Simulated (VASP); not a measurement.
# SnAs (Fm-3m) in VASP: further runs

The runs below take SnAs through single point, with r2SCAN.

Program: VASP 6.6.1. These are calculated values, not measurements. Logs are shortened: lines on timing, memory, paths and dates and some standing lists are left out, and cuts for length are marked.

## (1) The structure

The structure is cubic, space group Fm-3m (No. 225). Conventional cell: a = 5.749 Å, b = 5.749 Å, c = 5.749 Å, α = 90.00°, β = 90.00°, γ = 90.00°. Sn (site symmetry m-3m) has 6 As at 2.87 Å as nearest neighbours. As (site symmetry m-3m) has 6 Sn at 2.87 Å as nearest neighbours.

## (2) Single point, r2SCAN

Contents of POSCAR:

```
SnAs
1.0
    0.0000000000      2.8746270595      2.8746270595
    2.8746270595      0.0000000000      2.8746270595
    2.8746270595      2.8746270595      0.0000000000
Sn As
1 1
Direct
    0.0000000000      0.0000000000      0.0000000000
    0.5000000000      0.5000000000      0.5000000000
```

Contents of INCAR.step1:

```
SYSTEM = SnAs
ALGO = Normal ; EDIFF = 1E-4
ENCUT = 520 ; GGA = PE
ISMEAR = 0 ; LASPH = .TRUE.
LCHARG = .FALSE. ; LREAL = .FALSE.
LWAVE = .TRUE. ; NBANDS = 16
NELM = 100 ; PREC = Accurate
SIGMA = 0.05
```

Contents of INCAR.step2:

```
SYSTEM = SnAs
ALGO = Normal ; EDIFF = 1E-6
ENCUT = 520 ; ISIF = 2
ISMEAR = 0 ; ISTART = 1
LASPH = .TRUE. ; LCHARG = .FALSE.
LMIXTAU = .TRUE. ; LREAL = .FALSE.
LWAVE = .FALSE. ; METAGGA = R2SCAN
NBANDS = 16 ; NELM = 100
PREC = Accurate ; SIGMA = 0.05
```

Contents of KPOINTS:

```
k-points
0
G
  14 14 14
  0 0 0
```

Potentials or basis: VASP PAW PBE potentials, release 64 (Sn_d, As).

The run is started by

```console
$ cat potpaw_PBE.64/Sn_d/POTCAR potpaw_PBE.64/As/POTCAR > POTCAR
$ cp INCAR.step1 INCAR
$ mpirun -np 1 vasp_std > vasp.out
$ cp INCAR.step2 INCAR
$ mpirun -np 1 vasp_std > vasp.out
```

OUTCAR:

```text
SYSTEM = SnAs
   EDIFF = 1E-6
   ENCUT = 520
   ISIF = 2
   ISMEAR = 0
   ISTART = 1
   LASPH = .TRUE.
   LREAL = .FALSE.
   METAGGA = R2SCAN
   NELM = 100
   PREC = Accurate

 ion  position               nearest neighbor table
   1  0.000  0.000  0.000-   2 2.87   2 2.87   2 2.87   2 2.87   2 2.87   2 2.87
   2  0.500  0.500  0.500-   1 2.87   1 2.87   1 2.87   1 2.87   1 2.87   1 2.87

  LATTYP: Found a face centered cubic cell.
 ALAT       =     5.7492541190

  Lattice vectors:

 A1 = (   0.0000000000,   2.8746270595,   2.8746270595)
 A2 = (   2.8746270595,   0.0000000000,   2.8746270595)
 A3 = (   2.8746270595,   2.8746270595,   0.0000000000)

Analysis of symmetry for initial positions (statically):
=====================================================================
 Subroutine PRICEL returns:
 Original cell was already a primitive cell.

 Routine SETGRP: Setting up the symmetry group for a
 face centered cubic supercell.

 Subroutine GETGRP returns: Found 48 space group operations
 (whereof 48 operations were pure point group operations)
 out of a pool of 48 trial point group operations.

The static configuration has the point symmetry O_h .

Analysis of symmetry for dynamics (positions and initial velocities):
=====================================================================
 Subroutine PRICEL returns:
 Original cell was already a primitive cell.

 Routine SETGRP: Setting up the symmetry group for a
 face centered cubic supercell.

 Subroutine GETGRP returns: Found 48 space group operations
 (whereof 48 operations were pure point group operations)
 out of a pool of 48 trial point group operations.

The dynamic configuration has the point symmetry O_h .

 Subroutine INISYM returns: Found 48 space group operations
 (whereof 48 operations are pure point group operations),
 and found     1 'primitive' translations

----------------------------------------------------------------------------------------

                                     Primitive cell

  volume of cell :      47.5089

  direct lattice vectors                    reciprocal lattice vectors
     0.000000000  2.874627059  2.874627059    -0.173935606  0.173935606  0.173935606
     2.874627059  0.000000000  2.874627059     0.173935606 -0.173935606  0.173935606
     2.874627059  2.874627059  0.000000000     0.173935606  0.173935606 -0.173935606

  length of vectors
     4.065336574  4.065336574  4.065336574     0.301265307  0.301265307  0.301265307

  position of ions in fractional coordinates (direct lattice)
     0.000000000  0.000000000  0.000000000
     0.500000000  0.500000000  0.500000000

  ion indices of the primitive-cell ions
   primitive index   ion index
                 1           1
                 2           2

----------------------------------------------------------------------------------------

 KPOINTS: k-points

Automatic generation of k-mesh.
 Grid dimensions read from file:
 generate k-points for:   14   14   14

 Generating k-lattice:

  Cartesian coordinates                     Fractional coordinates (reciprocal lattice)
    -0.012423972  0.012423972  0.012423972     0.071428571  0.000000000  0.000000000
     0.012423972 -0.012423972  0.012423972     0.000000000  0.071428571  0.000000000
     0.012423972  0.012423972 -0.012423972     0.000000000  0.000000000  0.071428571

  Length of vectors
     0.021518951  0.021518951  0.021518951

  Shift w.r.t. Gamma in fractional coordinates (k-lattice)
     0.000000000  0.000000000  0.000000000

 Subroutine IBZKPT returns following result:
 ===========================================

 Found    104 irreducible k-points:

 Following reciprocal coordinates:
            Coordinates               Weight
  0.000000  0.000000  0.000000      1.000000
  0.071429  0.000000  0.000000      8.000000
  0.142857  0.000000  0.000000      8.000000
  0.214286  0.000000  0.000000      8.000000
  0.285714  0.000000  0.000000      8.000000
  0.357143  0.000000  0.000000      8.000000
[... 16 lines left out ...]
  0.214286  0.142857  0.000000     24.000000
  0.285714  0.142857  0.000000     24.000000
 [... further k-points ...]
   k-points           NKPTS =    104   k-points in BZ     NKDIM =    104   number of bands    NBANDS=     16
   number of dos      NEDOS =    301   number of ions     NIONS =      2
   total plane-waves  NPLWV =  27000
   dimension x,y,z NGX =    30 NGY =   30 NGZ =   30
   dimension x,y,z NGXF=    60 NGYF=   60 NGZF=   60
   ions per type =               1   1
   NGX,Y,Z   is equivalent  to a cutoff of  12.27, 12.27, 12.27 a.u.
   NGXF,Y,Z  is equivalent  to a cutoff of  24.54, 24.54, 24.54 a.u.
 SYSTEM =  SnAs
   PREC   = accura    normal or accurate (medium, high low for compatibility)
   ISTART =      1    job   : 0-new  1-cont  2-samecut
   ICHARG =      0    charge: 1-file 2-atom 10-const
   ISPIN  =      1    spin polarized calculation?
   LNONCOLLINEAR =      F non collinear calculations
   LSORBIT =      F    spin-orbit coupling
   LASPH  =      T    aspherical Exc in radial PAW
   ENCUT  =  520.0 eV  38.22 Ry    6.18 a.u.   7.56  7.56  7.56*2*pi/ulx,y,z
   NELM   =    100;   NELMIN=  2; NELMDL=  0     # of ELM steps
   EDIFF  = 0.1E-05   stopping-criterion for ELM
   LREAL  =      F    real-space projection
   EDIFFG = 0.1E-04   stopping-criterion for IOM
   NSW    =      0    number of steps for IOM
   IBRION =     -1    ionic relax: 0-MD 1-quasi-New 2-CG
   NFREE  =      0    steps in history (QN), initial steepest desc. (CG)
   ISIF   =      2    stress and relaxation
   ISYM   =      2    0-nonsym 1-usesym 2-fastsym
   POTIM  = 0.5000    time-step for ionic-motion
   TEBEG  =    0.0;   TEEND  =   0.0 temperature during run
   PSTRESS=    0.0 pullay stress
   NELECT =      19.0000    total number of electrons
   NUPDOWN=      -1.0000    fix difference up-down
   EMIN   =  10.00;   EMAX   =-10.00  energy-range for DOS
   EFERMI =   0.00;   METHOD = LEGACY
   ISMEAR =     0;   SIGMA  =   0.05  broadening in eV -4-tet -1-fermi 0-gaus
   EFERMI_NEDOS =   21; number of points for ismear=-14 and -15
   IALGO  =     38    algorithm
   IMIX   =      4    mixing-type and parameters
     AMIX     =   0.40;   BMIX     =  1.00
     AMIX_MAG =   1.60;   BMIX_MAG =  1.00
  volume/ion in A,a.u.               =      23.75       160.30
  Fermi-wavevector in a.u.,A,eV,Ry     =   1.206150  2.279292 19.793714  1.454797
  Thomas-Fermi vector in A             =   2.341825
   LORBIT       =      0    0 simple, 1 ext, 2 COOP (PROOUT), +10 PAW based schemes
   METAGGA = R2SCAN    functional components
   LHFCALC =     F    Hartree Fock is set to
   AEXX    =    0.0000 exact exchange contribution
   IVDW    =     0    specifies the selected vdW correction
   LEPSILON=     F    determine dielectric tensor
   LRPA    =     F    only Hartree local field effects (RPA)
 non-spin polarized calculation
 Gauss-broadening in eV      SIGMA  =   0.05
  energy-cutoff  :      520.00
  volume of cell :       47.51
 maximum number of plane-waves:      1299
   NGX = 15   NGY = 15   NGZ = 15

 number of electron      18.9999989 magnetization

 Free energy of the ion-electron system (eV)
  ---------------------------------------------------
  ext. energy  EPLUGINS =         0.00000000
  ---------------------------------------------------
  free energy    TOTEN  =       -39.55946454 eV

  energy without entropy =      -39.55905962  energy(sigma->0) =      -39.55926208

 E-fermi :   6.8345     XC(G=0): -10.9064

 val. band max:        6.7419820877   @ k =  -0.0714   0.0714   0.0000
 cond. band min:       6.8671261489   @ k =   0.5000   0.2857   0.1429
 fundamental gap:      0.1251440611
 Fermi energy:         6.8344760999

 k-point     1 :       0.0000    0.0000    0.0000
  band No.  band energies     occupation
      1     -15.4832      2.00000
      2     -15.4832      2.00000
      3     -15.4654      2.00000
      4     -15.4654      2.00000
      5     -15.4654      2.00000
      6      -6.8756      2.00000
[... 8 lines left out ...]
     15      13.2247      0.00000
     16      13.2247      0.00000

 k-point     2 :       0.0714    0.0000    0.0000
  band No.  band energies     occupation
      1     -15.4837      2.00000
      2     -15.4837      2.00000
      3     -15.4652      2.00000
      4     -15.4646      2.00000
      5     -15.4646      2.00000
      6      -6.8126      2.00000
[... 8 lines left out ...]
     15      13.3895      0.00000
     16      13.3895      0.00000

 k-point     3 :       0.1429    0.0000    0.0000
  band No.  band energies     occupation
      1     -15.4854      2.00000
      2     -15.4854      2.00000
      3     -15.4647      2.00000
      4     -15.4620      2.00000
      5     -15.4620      2.00000
      6      -6.6254      2.00000
[... 8 lines left out ...]
     15      13.7926      0.00000
     16      13.7926      0.00000

 k-point     4 :       0.2143    0.0000    0.0000
  band No.  band energies     occupation
      1     -15.4883      2.00000
      2     -15.4883      2.00000
      3     -15.4640      2.00000
      4     -15.4578      2.00000
      5     -15.4578      2.00000
      6      -6.3200      2.00000
[... 8 lines left out ...]
     15      14.4195      0.00000
     16      14.4195      0.00000
[... 324 lines left out ...]
 k-point    22 :       0.1429    0.1429    0.0000
  band No.  band energies     occupation
      1     -15.4913      2.00000
      2     -15.4806      2.00000
      3     -15.4678      2.00000
      4     -15.4596      2.00000
      5     -15.4596      2.00000
      6      -6.5414      2.00000
[... 8 lines left out ...]
     15      14.8432      0.00000
     16      14.8432      0.00000

 k-point    23 :       0.2143    0.1429    0.0000
  band No.  band energies     occupation
      1     -15.4954      2.00000
      2     -15.4804      2.00000
      3     -15.4682      2.00000
      4     -15.4566      2.00000
      5     -15.4560      2.00000
      6      -6.3161      2.00000
[... 8 lines left out ...]
     15      15.3879      0.00000
     16      15.4511      0.00000

 k-point    24 :       0.2857    0.1429    0.0000
  band No.  band energies     occupation
      1     -15.4994      2.00000
      2     -15.4823      2.00000
      3     -15.4673      2.00000
      4     -15.4535      2.00000
      5     -15.4513      2.00000
      6      -5.9788      2.00000
[... 8 lines left out ...]
     15      15.9672      0.00000
     16      16.2039      0.00000

 [... further k-points ...]
[... 5 lines left out ...]
  --------------------------------------------------------------------------------------
  -------------------------------------------------------------------------------------
  Total        0.0102626      0.0102626      0.0102626     -0.0000000     -0.0000000      0.0000000
  in kB        0.3460941      0.3460941      0.3460941     -0.0000000     -0.0000000      0.0000000
  external PRESSURE =       0.3460941 kB  Pullay stress =       0.0000000 kB

 VOLUME and BASIS-vectors are now :
 -----------------------------------------------------------------------------
  energy-cutoff  :      520.00
  volume of cell :       47.51
      direct lattice vectors                 reciprocal lattice vectors
     0.000000000  2.874627059  2.874627059    -0.173935606  0.173935606  0.173935606
     2.874627059  0.000000000  2.874627059     0.173935606 -0.173935606  0.173935606
     2.874627059  2.874627059  0.000000000     0.173935606  0.173935606 -0.173935606

 POSITION                                       TOTAL-FORCE (eV/Angst)
 -----------------------------------------------------------------------------------
      0.00000      0.00000      0.00000         0.000000      0.000000     -0.000000
      2.87463      2.87463      2.87463        -0.000000     -0.000000      0.000000
 -----------------------------------------------------------------------------------
    total drift:                               -0.000000      0.000000      0.000000

  FREE ENERGIE OF THE ION-ELECTRON SYSTEM (eV)
  ---------------------------------------------------
  free  energy   TOTEN  =       -39.5594645352 eV

  energy  without entropy=      -39.5590596177  energy(sigma->0) =      -39.55926208
```

Wall time 3.1 min (1 thread of Intel Xeon 6975P-C (Granite Rapids), shared host); peak memory 0.23 GiB.

What came out:

* Free energy: -39.5595 eV
* Pressure: 0.0 GPa
* Band gap on the k mesh: none (metal or under the smearing width)

Levels at points of the mesh, in eV from the Fermi level:
| k point | band 6 | band 7 | band 8 | band 9 | band 10 | band 11 | band 12 | band 13 | band 14 | band 15 |
| --- | --- | --- | --- | --- | --- | --- | --- | --- | --- | --- |
| (0.00, 0.00, 0.00) | -13.71 | -2.57 | -1.28 | -1.28 | -1.28 | 5.73 | 5.73 | 5.73 | 6.39 | 6.39 |
| (0.50, 0.00, 0.00) | -11.59 | -8.77 | -0.77 | -0.77 | 1.15 | 1.44 | 1.44 | 2.58 | 10.46 | 11.44 |
| (0.50, 0.50, 0.00) | -11.01 | -6.02 | -5.67 | -3.50 | -3.50 | 3.10 | 7.86 | 7.86 | 9.53 | 11.93 |

Caveat: the PAW data sets were made with another functional, which shifts forces and pressure a little.

(Continued in part 2 of 2.)
